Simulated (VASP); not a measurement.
## LaCu3Ru4O12: pressure against volume scale, fitted and tested on a withheld row

System: LaCu3Ru4O12, 1 La, 3 Cu, 4 Ru and 12 O in the cell, space group Im-3. From the study “LaCu3Ru4O12 with r2SCAN: from relaxation to properties”.

Method: r2SCAN, no spin polarisation; plane waves and PAW (La, Cu, Ru_pv, O) (VASP 6.6.1). Settings shared by all rows: PAW release PBE 64, 4×4×4 k-mesh, ENCUT 520 eV, ISMEAR 0, SIGMA 0.05 eV. Spin-orbit coupling is left out, and with elements this heavy it would split and shift bands near the Fermi level. The k-sampling is coarse for a metal, so the Fermi level, pressures and the shape of the cell carry errors. A metal found without U or exact exchange in such a compound may be an artefact of the functional and of the small cell. Magnetism was not tested. No search among competing phases was made, and a listed structure need not be the one stable at ambient conditions. All values are for a static lattice at zero temperature.

Computed values, one withheld:

```csv
volume scale,pressure (GPa)
0.94,17.63
0.96,10.96
0.98,5.34
1,0.00
1.02,-4.68
1.04,?
1.06,-12.51
```

Fit the rows given and predict the pressure at volume scale = 1.04.

**Law.** The bulk modulus is B = −dP/d ln V, and it changes with volume, so the pressure is fitted as a parabola in u = ln(V/1). In symbols, P = c0 + c1 u + c2 u², with pressure in GPa.

**Fit.** Least squares on 6 rows gives c0 = 0.0033164, c1 = -248.237 and c2 = 577.055.

```csv
volume scale,u,computed,fit,computed − fit
0.94,-0.061875,17.63,17.572,0.058
0.96,-0.040822,10.96,11.098,-0.138
0.98,-0.020203,5.34,5.254,0.086
1,0,0.00,0.003,-0.003
1.02,0.019803,-4.68,-4.686,0.006
1.06,0.058269,-12.51,-12.502,-0.008
```

At V = 1, where u = 0, the slope gives B = −dP/d ln V = 248 GPa. The fit crosses zero pressure at u = 1.3e-5, V = 1.

**Prediction.** At volume scale = 1.04, u = 0.039221, so the law predicts -8.845 GPa. The computed value is -8.87 GPa, 0.025 below the prediction (0.3 % of it). The row lies between fitted rows, so this is an interpolation. The miss is smaller than the rms residual of the fit, 0.071.

Wall times in the study that this comes from, which may hold more runs than are used here (VASP, SCF, r2SCAN, LaCu3Ru4O12, 20 atoms, k-mesh 4×4×4, cutoff 520 eV): 7 runs, 4.4 to 6.7 min each, on 8 MPI ranks of AMD EPYC 7R43 (Zen 3), shared host.

[Lines on the potential files, build, host, timing and source positions are cut from VASP's logs without a mark.]

[Logs are printed without paths, hosts, clocks, repeated set-up lines and the standing remarks that a program may print on its own settings, such as how far it seeks lower states.]

[Hosts, paths, dates, database ids (printed as entryN), source tags and the programs' standing remarks are cut or masked in the printed files.]

[A measured line is paired with the nearest computed mode of its activity, which favours agreement.]

[In band tables of VASP the shares of atoms and orbitals are scaled to a sum of 1 inside the atoms' spheres.]
